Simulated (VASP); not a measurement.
# HfTaN2 (R-3m) in VASP: single point with PBEsol

Aim: the single point of HfTaN2 with PBEsol.

Program: VASP 6.6.1. These are calculated values, not measurements. Logs are shortened: lines on timing, memory, paths and dates and some standing lists are left out, and cuts for length are marked.

## 1. Starting point

The structure is trigonal, space group R-3m (No. 166). Conventional cell: a = 3.173 Å, b = 3.173 Å, c = 15.403 Å, α = 90.00°, β = 90.00°, γ = 120.00°. Hf (site symmetry -3m) is surrounded by 6 N at 2.23 Å. Around Ta (site symmetry -3m) lie 6 N at 2.24 Å. Around N (site symmetry 3m) lie 3 Hf at 2.23 Å and 3 Ta at 2.24 Å.

The cell comes from a database or a generator and needn't be the stable form of this composition.

## 2. Single point, PBEsol

Contents of INCAR:

```
  PREC = Accurate
  ENCUT = 520
  EDIFF = 1E-6
  ISMEAR = 0
  SIGMA = 0.1
  LREAL = False
  LASPH = True
  NELM = 100
  ALGO = Fast
  ISIF = 2
  LWAVE = False
  LCHARG = False
  GGA = PS
  NBANDS = 24
```

Contents of KPOINTS:

```
Automatic mesh
0
Gamma
  15 15 15
```

Contents of POSCAR:

```
HfTaN2
1.0
    1.5863159867      0.9158599620      5.1343890851
   -1.5863159867      0.9158599620      5.1343890851
    0.0000000000     -1.8317199239      5.1343890851
Hf Ta N
1 1 2
Direct
    0.0000000000      0.0000000000      0.0000000000
    0.5000000000      0.5000000000      0.5000000000
    0.2502980000      0.2502980000      0.2502980000
    0.7497020000      0.7497020000      0.7497020000
```

Potentials or basis: VASP PAW PBE potentials, release 64 (Hf_pv, Ta_pv, N).

On the command line:

```sh
cat potpaw_PBE.64/Hf_pv/POTCAR potpaw_PBE.64/Ta_pv/POTCAR potpaw_PBE.64/N/POTCAR > POTCAR
mpirun -np 1 vasp_std > vasp.out
```

OUTCAR:

```text
PREC = Accurate
   ENCUT = 520
   EDIFF = 1E-6
   ISMEAR = 0
   LREAL = False
   LASPH = True
   NELM = 100
   ISIF = 2
   GGA = PS

 ion  position               nearest neighbor table
   1  0.000  0.000  0.000-   4 2.23   4 2.23   3 2.23   3 2.23   4 2.23   3 2.23   2 3.15   2 3.15
                             2 3.15   2 3.15   2 3.15   2 3.15
   2  0.500  0.500  0.500-   3 2.24   3 2.24   4 2.24   4 2.24   3 2.24   4 2.24   1 3.15   1 3.15
                             1 3.15   1 3.15   1 3.15   1 3.15
   3  0.250  0.250  0.250-   1 2.23   1 2.23   1 2.23   2 2.24   2 2.24   2 2.24
   4  0.750  0.750  0.750-   1 2.23   1 2.23   1 2.23   2 2.24   2 2.24   2 2.24

  LATTYP: Found a trigonal (rhomboedric) cell.
 ALAT       =     5.4513437937
 COS(alpha) =     0.8306433503

  Lattice vectors:

 A1 = (   1.5863159867,   0.9158599620,   5.1343890851)
 A2 = (  -1.5863159867,   0.9158599620,   5.1343890851)
 A3 = (   0.0000000000,  -1.8317199239,   5.1343890851)

Analysis of symmetry for initial positions (statically):
=====================================================================
 Subroutine PRICEL returns:
 Original cell was already a primitive cell.

 Routine SETGRP: Setting up the symmetry group for a
 trigonal (rhombohedral) supercell.

 Subroutine GETGRP returns: Found 12 space group operations
 (whereof 12 operations were pure point group operations)
 out of a pool of 12 trial point group operations.

The static configuration has the point symmetry D_3d.

Analysis of symmetry for dynamics (positions and initial velocities):
=====================================================================
 Subroutine PRICEL returns:
 Original cell was already a primitive cell.

 Routine SETGRP: Setting up the symmetry group for a
 trigonal (rhombohedral) supercell.

 Subroutine GETGRP returns: Found 12 space group operations
 (whereof 12 operations were pure point group operations)
 out of a pool of 12 trial point group operations.

The dynamic configuration has the point symmetry D_3d.

 Subroutine INISYM returns: Found 12 space group operations
 (whereof 12 operations are pure point group operations),
 and found     1 'primitive' translations

----------------------------------------------------------------------------------------

                                     Primitive cell

  volume of cell :      44.7568

  direct lattice vectors                    reciprocal lattice vectors
     1.586315987  0.915859962  5.134389085     0.315195714  0.181978330  0.064921713
    -1.586315987  0.915859962  5.134389085    -0.315195714  0.181978330  0.064921713
     0.000000000 -1.831719924  5.134389085     0.000000000 -0.363956661  0.064921713

  length of vectors
     5.451343794  5.451343794  5.451343794     0.369701609  0.369701609  0.369701609

  position of ions in fractional coordinates (direct lattice)
     0.000000000  0.000000000  0.000000000
     0.500000000  0.500000000  0.500000000
     0.250298000  0.250298000  0.250298000
     0.749702000  0.749702000  0.749702000

  ion indices of the primitive-cell ions
   primitive index   ion index
                 1           1
                 2           2
                 3           3
                 4           4

----------------------------------------------------------------------------------------

 KPOINTS: Automatic mesh

Automatic generation of k-mesh.
 Grid dimensions read from file:
 generate k-points for:   15   15   15

 Generating k-lattice:

  Cartesian coordinates                     Fractional coordinates (reciprocal lattice)
     0.021013048  0.012131889  0.004328114     0.066666667  0.000000000 -0.000000000
    -0.021013048  0.012131889  0.004328114     0.000000000  0.066666667 -0.000000000
     0.000000000 -0.024263777  0.004328114    -0.000000000 -0.000000000  0.066666667

  Length of vectors
     0.024646774  0.024646774  0.024646774

  Shift w.r.t. Gamma in fractional coordinates (k-lattice)
     0.000000000  0.000000000  0.000000000

 Subroutine IBZKPT returns following result:
 ===========================================

 Found    344 irreducible k-points:

 Following reciprocal coordinates:
            Coordinates               Weight
  0.000000  0.000000  0.000000      1.000000
  0.066667 -0.000000 -0.000000      6.000000
  0.133333  0.000000 -0.000000      6.000000
  0.200000 -0.000000 -0.000000      6.000000
  0.266667  0.000000 -0.000000      6.000000
  0.333333 -0.000000 -0.000000      6.000000
[... 16 lines left out ...]
  0.133333  0.133333 -0.000000      6.000000
  0.200000  0.133333 -0.000000     12.000000
 [... further k-points ...]
   k-points           NKPTS =    344   k-points in BZ     NKDIM =    344   number of bands    NBANDS=     24
   number of dos      NEDOS =    301   number of ions     NIONS =      4
   total plane-waves  NPLWV =  74088
   dimension x,y,z NGX =    42 NGY =   42 NGZ =   42
   dimension x,y,z NGXF=    84 NGYF=   84 NGZF=   84
   ions per type =               1   1   2
   NGX,Y,Z   is equivalent  to a cutoff of  12.81, 12.81, 12.81 a.u.
   NGXF,Y,Z  is equivalent  to a cutoff of  25.62, 25.62, 25.62 a.u.
 SYSTEM =  unknown system
   PREC   = accura    normal or accurate (medium, high low for compatibility)
   ISTART =      0    job   : 0-new  1-cont  2-samecut
   ICHARG =      2    charge: 1-file 2-atom 10-const
   ISPIN  =      1    spin polarized calculation?
   LNONCOLLINEAR =      F non collinear calculations
   LSORBIT =      F    spin-orbit coupling
   LASPH  =      T    aspherical Exc in radial PAW
   ENCUT  =  520.0 eV  38.22 Ry    6.18 a.u.  10.14 10.14 10.14*2*pi/ulx,y,z
   NELM   =    100;   NELMIN=  2; NELMDL= -5     # of ELM steps
   EDIFF  = 0.1E-05   stopping-criterion for ELM
   LREAL  =      F    real-space projection
   EDIFFG = 0.1E-04   stopping-criterion for IOM
   NSW    =      0    number of steps for IOM
   IBRION =     -1    ionic relax: 0-MD 1-quasi-New 2-CG
   NFREE  =      0    steps in history (QN), initial steepest desc. (CG)
   ISIF   =      2    stress and relaxation
   ISYM   =      2    0-nonsym 1-usesym 2-fastsym
   POTIM  = 0.5000    time-step for ionic-motion
   TEBEG  =    0.0;   TEEND  =   0.0 temperature during run
   PSTRESS=    0.0 pullay stress
   NELECT =      31.0000    total number of electrons
   NUPDOWN=      -1.0000    fix difference up-down
   EMIN   =  10.00;   EMAX   =-10.00  energy-range for DOS
   EFERMI =   0.00;   METHOD = LEGACY
   ISMEAR =     0;   SIGMA  =   0.10  broadening in eV -4-tet -1-fermi 0-gaus
   EFERMI_NEDOS =   21; number of points for ismear=-14 and -15
   IALGO  =     68    algorithm
   IMIX   =      4    mixing-type and parameters
     AMIX     =   0.40;   BMIX     =  1.00
     AMIX_MAG =   1.60;   BMIX_MAG =  1.00
  volume/ion in A,a.u.               =      11.19        75.51
  Fermi-wavevector in a.u.,A,eV,Ry     =   1.448469  2.737209 28.545862  2.098062
  Thomas-Fermi vector in A             =   2.566306
   LORBIT       =      0    0 simple, 1 ext, 2 COOP (PROOUT), +10 PAW based schemes
   GGA     = PS    functional components
   LHFCALC =     F    Hartree Fock is set to
   AEXX    =    0.0000 exact exchange contribution
   IVDW    =     0    specifies the selected vdW correction
   LEPSILON=     F    determine dielectric tensor
   LRPA    =     F    only Hartree local field effects (RPA)
 non-spin polarized calculation
 RMM-DIIS sequential band-by-band and
 Gauss-broadening in eV      SIGMA  =   0.10
  energy-cutoff  :      520.00
  volume of cell :       44.76
 maximum number of plane-waves:      1218
 NGX is ok and might be reduce to    42
   NGX = 21   NGY = 21   NGZ = 21

 number of electron      31.0000002 magnetization

 Free energy of the ion-electron system (eV)
  ---------------------------------------------------
  ext. energy  EPLUGINS =         0.00000000
  ---------------------------------------------------
  free energy    TOTEN  =       -46.27811508 eV

  energy without entropy =      -46.27070674  energy(sigma->0) =      -46.27441091

 E-fermi :   8.6328     XC(G=0): -13.1805

 val. band max:        8.6319990941   @ k =  -0.2667   0.4667   0.1333
 cond. band min:       8.6360995234   @ k =  -0.1333   0.2667   0.0667
 fundamental gap:      0.0041004293
 Fermi energy:         8.6328078161

 k-point     1 :       0.0000    0.0000    0.0000
  band No.  band energies     occupation
      1     -27.2547      2.00000
      2     -26.9352      2.00000
      3     -26.9352      2.00000
      4     -23.1048      2.00000
      5     -22.6458      2.00000
      6     -22.6458      2.00000
[... 16 lines left out ...]
     23      11.6063      0.00000
     24      12.7059      0.00000

 k-point     2 :       0.0667   -0.0000   -0.0000
  band No.  band energies     occupation
      1     -27.2487      2.00000
      2     -26.9586      2.00000
      3     -26.9403      2.00000
      4     -23.1002      2.00000
      5     -22.6824      2.00000
      6     -22.6533      2.00000
[... 16 lines left out ...]
     23      11.5598      0.00000
     24      13.3626      0.00000

 k-point     3 :       0.1333    0.0000   -0.0000
  band No.  band energies     occupation
      1     -27.2315      2.00000
      2     -27.0243      2.00000
      3     -26.9547      2.00000
      4     -23.0869      2.00000
      5     -22.7844      2.00000
      6     -22.6745      2.00000
[... 16 lines left out ...]
     23      11.9900      0.00000
     24      14.2148      0.00000

 k-point     4 :       0.2000   -0.0000   -0.0000
  band No.  band energies     occupation
      1     -27.2065      2.00000
      2     -27.1194      2.00000
      3     -26.9759      2.00000
      4     -23.0672      2.00000
      5     -22.9302      2.00000
      6     -22.7055      2.00000
[... 16 lines left out ...]
     23      13.3978      0.00000
     24      14.4102      0.00000

 k-point     5 :       0.2667    0.0000   -0.0000
  band No.  band energies     occupation
      1     -27.2283      2.00000
      2     -27.1759      2.00000
      3     -27.0001      2.00000
      4     -23.0964      2.00000
      5     -23.0399      2.00000
      6     -22.7408      2.00000
[... 16 lines left out ...]
     23      13.4408      0.00000
     24      15.4008      0.00000

 k-point     6 :       0.3333   -0.0000   -0.0000
  band No.  band energies     occupation
      1     -27.3285      2.00000
      2     -27.1486      2.00000
      3     -27.0231      2.00000
      4     -23.2452      2.00000
      5     -23.0185      2.00000
      6     -22.7743      2.00000
[... 16 lines left out ...]
     23      13.4061      0.00000
     24      16.5076      0.00000
[... 379 lines left out ...]
 k-point    21 :      -0.1333    0.0667   -0.0000
  band No.  band energies     occupation
      1     -27.2167      2.00000
      2     -27.0807      2.00000
      3     -26.9709      2.00000
      4     -23.0728      2.00000
      5     -22.8713      2.00000
      6     -22.6978      2.00000
[... 16 lines left out ...]
     23      12.5601      0.00000
     24      14.4685      0.00000

 k-point    22 :      -0.0667    0.0667   -0.0000
  band No.  band energies     occupation
      1     -27.2375      2.00000
      2     -27.0023      2.00000
      3     -26.9509      2.00000
      4     -23.0902      2.00000
      5     -22.7506      2.00000
      6     -22.6687      2.00000
[... 16 lines left out ...]
     23      11.7976      0.00000
     24      13.9920      0.00000

 k-point    23 :       0.1333    0.1333   -0.0000
  band No.  band energies     occupation
      1     -27.2303      2.00000
      2     -27.0245      2.00000
      3     -26.9549      2.00000
      4     -23.0899      2.00000
      5     -22.7837      2.00000
      6     -22.6740      2.00000
[... 16 lines left out ...]
     23      11.8504      0.00000
     24      14.0606      0.00000

 k-point    24 :       0.2000    0.1333   -0.0000
  band No.  band energies     occupation
      1     -27.2146      2.00000
      2     -27.0813      2.00000
      3     -26.9710      2.00000
      4     -23.0781      2.00000
      5     -22.8695      2.00000
      6     -22.6975      2.00000
[... 16 lines left out ...]
     23      12.5870      0.00000
     24      14.3037      0.00000

 [... further k-points ...]

------------------------ aborting loop because EDIFF is reached ----------------------------------------

  FORCE on cell =-STRESS in cart. coord.  units (eV):
  Direction    XX          YY          ZZ          XY          YZ          ZX
  --------------------------------------------------------------------------------------
  -------------------------------------------------------------------------------------
  Total       -2.5540574     -2.5540574     -2.2487620      0.0000000     -0.0000000      0.0000000
  in kB      -91.4286775    -91.4286775    -80.4998872      0.0000000     -0.0000000      0.0000000
  external PRESSURE =     -87.7857474 kB  Pullay stress =       0.0000000 kB

 VOLUME and BASIS-vectors are now :
 -----------------------------------------------------------------------------
  energy-cutoff  :      520.00
  volume of cell :       44.76
      direct lattice vectors                 reciprocal lattice vectors
     1.586315987  0.915859962  5.134389085     0.315195714  0.181978330  0.064921713
    -1.586315987  0.915859962  5.134389085    -0.315195714  0.181978330  0.064921713
     0.000000000 -1.831719924  5.134389085     0.000000000 -0.363956661  0.064921713

 POSITION                                       TOTAL-FORCE (eV/Angst)
 -----------------------------------------------------------------------------------
      0.00000      0.00000      0.00000         0.000000      0.000000     -0.000000
      0.00000      0.00000      7.70158        -0.000000      0.000000     -0.000000
      0.00000      0.00000      3.85538         0.000000     -0.000000     -0.113602
      0.00000      0.00000     11.54779         0.000000      0.000000      0.113602
 -----------------------------------------------------------------------------------
    total drift:                               -0.000000     -0.000000      0.000000

  FREE ENERGIE OF THE ION-ELECTRON SYSTEM (eV)
  ---------------------------------------------------
  free  energy   TOTEN  =       -46.2781150812 eV

  energy  without entropy=      -46.2707067422  energy(sigma->0) =      -46.27441091
```

It took 13 min on 1 thread of Intel Xeon Platinum 8488C (Sapphire Rapids), shared host; peak memory 0.56 GiB.

What came out:

| Item | Value |
| --- | --- |
| Free energy | -46.2781 eV |
| Pressure | -8.8 GPa |
| Largest force | 0.114 eV/Å |
| Band gap on the k mesh | none (metal or under the smearing width) |

Forces in eV/Å, atoms in the order of the input:
```
Hf   0.000  0.000  0.000
Ta   0.000  0.000  0.000
N    0.000  0.000 -0.114
N    0.000  0.000  0.114
```

Caveat: the PAW data sets were made with another functional, which shifts forces and pressure a little.
